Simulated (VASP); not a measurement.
## Vibrations of BiTeI: a test of the settings

Aim: test the modes of BiTeI against the numerical settings. The starting structure is a computed structure from the Materials Project.

Main program and level: VASP 6.6.1; Kohn-Sham DFT with plane waves and PAW; LDA.

## 1. The starting structure

The structure is trigonal, space group P3m1 (No. 156). The conventional cell has a = 4.396 Å, b = 4.396 Å, c = 7.223 Å, α = 90.00°, β = 90.00°, γ = 120.00°. Nearest to Bi lie 3 Te at 3.05 Å and 3 I at 3.29 Å. Nearest to I lie 3 Bi at 3.29 Å. Nearest to Te lie 3 Bi at 3.05 Å. Farther neighbours and most contacts between anions are not listed.

Structure file:

```xyz
3
Lattice="4.3957 0.0000 0.0000 -2.1978 3.8068 0.0000 0.0000 0.0000 7.2227" Properties=species:S:1:pos:R:3 pbc="T T T"
Bi    0.0000    0.0000    6.6545
I     0.0000    2.5379    1.5246
Te    2.1978    1.2689    4.9611
```

## 2. Reference modes

The cell comes from a relaxation at this level, not shown (107.12 Å³).

The input, INCAR:

```
SYSTEM = BiTeI
PREC = Accurate
ENCUT = 450
EDIFF = 1E-08
NELM = 100
ISMEAR = 0
SIGMA = 0.03
LREAL = .FALSE.
ALGO = Normal
GGA = CA
NBANDS = 20
LORBIT = 11
LWAVE = .FALSE.
LCHARG = .FALSE.
KPAR = 2
IBRION = 8
LEPSILON = .TRUE.
ISIF = 2
```

The input, POSCAR:

```
BiTeI
1.0
    4.3032234047      0.0000000000      0.0000000000
   -2.1516117024      3.7267007866      0.0000000000
    0.0000000000      0.0000000000      6.6796109962
Bi I Te
1 1 1
Direct
    0.0000000000      0.0000000000      0.9210321768
    0.3333333333      0.6666666667      0.2321259669
    0.6666666667      0.3333333333      0.6661418463
```

The input, KPOINTS:

```
Automatic mesh
0
Gamma
8 8 4
0 0 0
```

PAW data sets: Bi_d, I and Te (LDA family, release 64).

The run is started by

```sh
$ mpirun -np 2 vasp_std
```

The log of the run:

```text
[banner, memory and clock lines left out]
running    2 mpi-ranks, on    1 nodes
 distrk:  each k-point on    1 cores,    2 groups
 distr:  one band on    1 cores,    1 groups

 POSCAR found type information on POSCAR BiI Te
 POSCAR found :  3 types and       3 ions
 LDA part: xc-table for (Slater(with rela. corr.)+CA(PZ))
 , standard interpolation
 POSCAR, INCAR and KPOINTS ok, starting setup
 FFT: planning ... GRIDC
 FFT: planning ... GRID_SOFT
 FFT: planning ... GRID
 WAVECAR not read
 entering main loop
       N       E                     dE             d eps       ncg     rms          rms(c)
DAV:   1     0.206571148638E+03    0.20657E+03   -0.10943E+04  1400   0.121E+03
DAV:   2     0.695499657341E+01   -0.19962E+03   -0.19352E+03  1560   0.298E+02
DAV:   3    -0.109526324484E+02   -0.17908E+02   -0.17529E+02  1700   0.982E+01
DAV:   4    -0.115453411995E+02   -0.59271E+00   -0.59198E+00  1768   0.201E+01
DAV:   5    -0.115623919726E+02   -0.17051E-01   -0.17050E-01  1920   0.310E+00    0.563E+00
DAV:   6    -0.113840310239E+02    0.17836E+00   -0.62152E-01  1932   0.441E+00    0.400E+00
DAV:   7    -0.113765509263E+02    0.74801E-02   -0.10559E-01  1648   0.151E+00    0.134E+00
DAV:   8    -0.113755579190E+02    0.99301E-03   -0.92532E-03  1624   0.654E-01    0.353E-01
DAV:   9    -0.113754105253E+02    0.14739E-03   -0.12353E-03  1648   0.217E-01    0.118E-01
DAV:  10    -0.113754151873E+02   -0.46620E-05   -0.14198E-04  1632   0.640E-02    0.287E-02
DAV:  11    -0.113754172703E+02   -0.20830E-05   -0.13215E-05  2156   0.209E-02    0.137E-02
DAV:  12    -0.113754174973E+02   -0.22697E-06   -0.66778E-07  1668   0.472E-03    0.243E-03
DAV:  13    -0.113754174996E+02   -0.22524E-08   -0.68586E-08  1676   0.205E-03
   1 F= -.11375417E+02 E0= -.11375417E+02  d E =-.123095E-19
 Linear response reoptimize wavefunctions to high precision
DAV:   1    -0.113754175013E+02   -0.17549E-08   -0.28833E-08  1652   0.110E-03
DAV:   2    -0.113754175016E+02   -0.28649E-09   -0.20024E-09  1012   0.270E-04
DAV:   3    -0.113754175015E+02    0.79581E-10   -0.26917E-10   944   0.141E-04
 Linear response G [H, r] |phi>, progress :
  Direction:   1
       N       E                     dE             d eps       ncg     rms
RMM:   1    -0.655905336113E+02   -0.65591E+02    0.12038E+03  1643   0.237E+02
RMM:   2    -0.115295437901E+03   -0.49705E+02   -0.72006E+01  2471   0.502E+01
RMM:   3    -0.116824686840E+03   -0.15292E+01   -0.98212E+00  2720   0.156E+01
RMM:   4    -0.116864939928E+03   -0.40253E-01   -0.89110E-01  2943   0.594E+00
RMM:   5    -0.116856854382E+03    0.80855E-02   -0.13278E-01  2989   0.186E+00
RMM:   6    -0.116855063110E+03    0.17913E-02   -0.75930E-03  3007   0.751E-01
RMM:   7    -0.116855069031E+03   -0.59211E-05    0.67726E-03  3153   0.325E-01
RMM:   8    -0.116856247249E+03   -0.11782E-02   -0.10973E-03  3160   0.149E-01
RMM:   9    -0.116856168265E+03    0.78984E-04   -0.12580E-03  3216   0.600E-02
RMM:  10    -0.116856144241E+03    0.24023E-04    0.96960E-05  3193   0.266E-02
RMM:  11    -0.116856159902E+03   -0.15661E-04    0.74313E-05  3175   0.139E-02
RMM:  12    -0.116856153916E+03    0.59861E-05    0.29868E-04  2963   0.756E-03
RMM:  13    -0.116856156873E+03   -0.29562E-05   -0.41228E-05  2880   0.465E-03
RMM:  14    -0.116856158195E+03   -0.13224E-05    0.13451E-04  2761   0.350E-03
RMM:  15    -0.116856159541E+03   -0.13463E-05   -0.30796E-04  2677   0.300E-03
RMM:  16    -0.116856158730E+03    0.81162E-06   -0.20766E-04  2581   0.271E-03
RMM:  17    -0.116856158804E+03   -0.74585E-07   -0.16958E-04  2500   0.259E-03
RMM:  18    -0.116856161105E+03   -0.23010E-05   -0.88776E-05  2467   0.251E-03
RMM:  19    -0.116856161331E+03   -0.22541E-06   -0.32439E-04  2437   0.247E-03
 Linear response G [H, r] |phi>, progress :
  Direction:   2
       N       E                     dE             d eps       ncg     rms
RMM:   1    -0.663378559598E+02   -0.66338E+02    0.11740E+03  1644   0.236E+02
RMM:   2    -0.115314316547E+03   -0.48976E+02   -0.83501E+01  2465   0.500E+01
RMM:   3    -0.115665950558E+03   -0.35163E+00   -0.91002E+00  2697   0.156E+01
RMM:   4    -0.115714415576E+03   -0.48465E-01   -0.69096E-01  2944   0.606E+00
RMM:   5    -0.115725796552E+03   -0.11381E-01   -0.10249E-01  2957   0.188E+00
RMM:   6    -0.115727849995E+03   -0.20534E-02   -0.17694E-02  2999   0.772E-01
RMM:   7    -0.115728076982E+03   -0.22699E-03   -0.37675E-03  3109   0.336E-01
RMM:   8    -0.115728126960E+03   -0.49978E-04   -0.23130E-04  3152   0.166E-01
RMM:   9    -0.115728154391E+03   -0.27431E-04   -0.10715E-03  3166   0.715E-02
RMM:  10    -0.115728142999E+03    0.11392E-04    0.17144E-03  3210   0.321E-02
RMM:  11    -0.115728144823E+03   -0.18240E-05    0.36503E-04  3129   0.164E-02
RMM:  12    -0.115728140494E+03    0.43284E-05    0.13929E-04  2987   0.959E-03
RMM:  13    -0.115728139784E+03    0.70990E-06    0.67712E-06  2893   0.551E-03
RMM:  14    -0.115728157345E+03   -0.17560E-04   -0.23111E-04  2791   0.388E-03
RMM:  15    -0.115728160387E+03   -0.30423E-05   -0.20726E-04  2664   0.315E-03
RMM:  16    -0.115728158716E+03    0.16713E-05   -0.30166E-04  2571   0.280E-03
RMM:  17    -0.115728158787E+03   -0.70832E-07   -0.10299E-04  2542   0.262E-03
RMM:  18    -0.115728159224E+03   -0.43716E-06   -0.25193E-04  2498   0.252E-03
[...]
RMM:  14    -0.355134224767E+00   -0.19806E-07   -0.63414E-10  2873   0.882E-05    0.394E-06
RMM:  15    -0.355134243367E+00   -0.18601E-07    0.53397E-09  2856   0.714E-05    0.130E-06
RMM:  16    -0.355134246307E+00   -0.29404E-08   -0.60206E-09  2915   0.642E-05    0.517E-07
 first order change of Fermi-energy   0.75963E-01
 force on displaced ion       1 direction 3 :   0.000  -0.000  -8.786
 Born effective charge ion    1 direction 3 :   0.000   0.000   1.942
 Linear response progress:
  Degree of freedom:   3/  6
       N       E                     dE             d eps       ncg     rms          rms(c)
RMM:   1    -0.812832102274E-01   -0.81283E-01    0.55912E-02 12026   0.104E+00
RMM:   2    -0.807165497216E-01    0.56666E-03   -0.22600E-03  8954   0.256E-01    0.369E-02
RMM:   3    -0.808196331482E-01   -0.10308E-03   -0.30090E-04 10490   0.106E-01    0.323E-02
RMM:   4    -0.808547960520E-01   -0.35163E-04   -0.59635E-05 10624   0.378E-02    0.219E-02
RMM:   5    -0.808820155588E-01   -0.27220E-04   -0.56826E-06 10525   0.117E-02    0.102E-02
RMM:   6    -0.809055311170E-01   -0.23516E-04   -0.81689E-07 10446   0.532E-03    0.169E-03
RMM:   7    -0.809072777855E-01   -0.17467E-05    0.65161E-07 10701   0.172E-03    0.440E-04
RMM:   8    -0.809085516210E-01   -0.12738E-05   -0.19066E-06 11089   0.702E-04    0.187E-04
RMM:   9    -0.809087079846E-01   -0.15636E-06   -0.12861E-06 11205   0.294E-04    0.965E-05
RMM:  10    -0.809086287443E-01    0.79240E-07    0.81638E-07 10704   0.134E-04    0.404E-05
RMM:  11    -0.809085219943E-01    0.10675E-06    0.18226E-07 11399   0.666E-05    0.599E-06
RMM:  12    -0.809085220123E-01   -0.17974E-10    0.31743E-08 11006   0.421E-05    0.462E-06
 first order change of Fermi-energy   0.18021E-03
 force on displaced ion       2 direction 1 :  -1.685  -0.000  -0.000
 Born effective charge ion    2 direction 1 :  -2.864   0.000   0.000
 Linear response progress:
  Degree of freedom:   4/  6
       N       E                     dE             d eps       ncg     rms          rms(c)
RMM:   1    -0.988586227624E-01   -0.98859E-01    0.68065E-02  3143   0.108E+00
RMM:   2    -0.980998607318E-01    0.75876E-03   -0.26525E-03  2570   0.259E-01    0.718E-02
RMM:   3    -0.980874048653E-01    0.12456E-04   -0.41292E-04  2738   0.114E-01    0.627E-02
RMM:   4    -0.981166363619E-01   -0.29231E-04   -0.51900E-05  2628   0.402E-02    0.378E-02
RMM:   5    -0.981387300776E-01   -0.22094E-04   -0.13049E-05  2751   0.192E-02    0.666E-03
RMM:   6    -0.981338019432E-01    0.49281E-05   -0.84892E-07  2757   0.516E-03    0.417E-03
RMM:   7    -0.981265695522E-01    0.72324E-05   -0.26795E-07  2646   0.192E-03    0.120E-03
RMM:   8    -0.981282742004E-01   -0.17046E-05   -0.82786E-07  2727   0.717E-04    0.230E-04
RMM:   9    -0.981285297920E-01   -0.25559E-06    0.25871E-07  2612   0.355E-04    0.523E-05
RMM:  10    -0.981285221818E-01    0.76102E-08    0.42790E-07  3047   0.169E-04    0.315E-05
RMM:  11    -0.981284759239E-01    0.46258E-07   -0.59838E-08  2767   0.821E-05    0.128E-05
RMM:  12    -0.981284945395E-01   -0.18616E-07   -0.51459E-08  3057   0.474E-05    0.295E-06
RMM:  13    -0.981284874932E-01    0.70462E-08    0.32685E-10  2830   0.354E-05    0.125E-06
 first order change of Fermi-energy   0.61334E+00
 force on displaced ion       2 direction 3 :   0.000  -0.000  -3.348
 Born effective charge ion    2 direction 3 :   0.000  -0.000  -2.088
 Linear response progress:
  Degree of freedom:   5/  6
       N       E                     dE             d eps       ncg     rms          rms(c)
RMM:   1    -0.480423049831E-01   -0.48042E-01    0.34002E-02 12005   0.933E-01
RMM:   2    -0.471628273806E-01    0.87948E-03   -0.19242E-03  9027   0.242E-01    0.549E-02
RMM:   3    -0.472018291032E-01   -0.39002E-04   -0.23745E-04 10539   0.887E-02    0.412E-02
RMM:   4    -0.472348804591E-01   -0.33051E-04   -0.29137E-05 10711   0.378E-02    0.103E-02
RMM:   5    -0.472450652930E-01   -0.10185E-04   -0.28080E-06 10951   0.113E-02    0.305E-03
RMM:   6    -0.472402615733E-01    0.48037E-05   -0.62036E-07 10263   0.384E-03    0.614E-04
RMM:   7    -0.472398091192E-01    0.45245E-06   -0.52382E-07 11122   0.143E-03    0.345E-04
RMM:   8    -0.472396263851E-01    0.18273E-06    0.11900E-08 10732   0.666E-04    0.734E-05
RMM:   9    -0.472397138363E-01   -0.87451E-07    0.19451E-07 11539   0.225E-04    0.520E-05
RMM:  10    -0.472397057496E-01    0.80867E-08   -0.17551E-07 11127   0.734E-05    0.973E-06
RMM:  11    -0.472397215240E-01   -0.15774E-07   -0.77594E-08 11384   0.370E-05    0.335E-06
RMM:  12    -0.472397141706E-01    0.73534E-08   -0.11447E-07 10211   0.260E-05    0.439E-07
RMM:  13    -0.472397191629E-01   -0.49923E-08   -0.11289E-07  7264   0.213E-05    0.178E-07
RMM:  14    -0.472397168655E-01    0.22974E-08   -0.10207E-07  6173   0.190E-05    0.740E-08
 first order change of Fermi-energy  -0.10501E-03
 force on displaced ion       3 direction 1 :  -4.088  -0.000   0.000
 Born effective charge ion    3 direction 1 :  -2.657  -0.001  -0.000
 Linear response progress:
  Degree of freedom:   6/  6
       N       E                     dE             d eps       ncg     rms          rms(c)
RMM:   1    -0.608919284408E-01   -0.60892E-01    0.38729E-02  3167   0.989E-01
RMM:   2    -0.593414765832E-01    0.15505E-02   -0.20773E-03  2476   0.220E-01    0.599E-02
RMM:   3    -0.591971694481E-01    0.14431E-03   -0.26248E-04  2763   0.947E-02    0.594E-02
RMM:   4    -0.591519764256E-01    0.45193E-04   -0.29394E-05  2750   0.323E-02    0.377E-02
RMM:   5    -0.591105204806E-01    0.41456E-04   -0.22713E-05  2580   0.237E-02    0.756E-03
RMM:   6    -0.591107384778E-01   -0.21800E-06   -0.10744E-06  2514   0.734E-03    0.513E-03
RMM:   7    -0.591083002471E-01    0.24382E-05   -0.22252E-07  2759   0.325E-03    0.112E-03
RMM:   8    -0.591088519236E-01   -0.55168E-06    0.49168E-07  2682   0.125E-03    0.391E-04
RMM:   9    -0.591087566103E-01    0.95313E-07   -0.12576E-07  2783   0.590E-04    0.202E-04
RMM:  10    -0.591088221894E-01   -0.65579E-07   -0.15382E-07  2961   0.238E-04    0.876E-05
RMM:  11    -0.591088715264E-01   -0.49337E-07   -0.66320E-08  2727   0.103E-04    0.926E-06
RMM:  12    -0.591088673850E-01    0.41413E-08   -0.62348E-08  3030   0.469E-05    0.114E-05
 first order change of Fermi-energy  -0.69275E+00
 force on displaced ion       3 direction 3 :   0.000   0.000  -6.608
 Born effective charge ion    3 direction 3 :   0.000  -0.000   0.127
 Born effective charges drift removed
 Linear response finished
```

Wall time 23 min (2 MPI ranks of Intel Xeon Platinum 8488C (Sapphire Rapids), shared host); peak memory 1.5 GiB.

The logs omit lines about the potential files and the build; timing stands in the text.

[end of part 1 of 3]

[Lines on the potential files, build, host, timing and source positions are cut from VASP's logs without a mark.]

[Logs are printed without paths, hosts, clocks, repeated set-up lines and the standing remarks that a program may print on its own settings, such as how far it seeks lower states.]

[Hosts, paths, dates, database ids (printed as entryN), source tags and the programs' standing remarks are cut or masked in the printed files.]
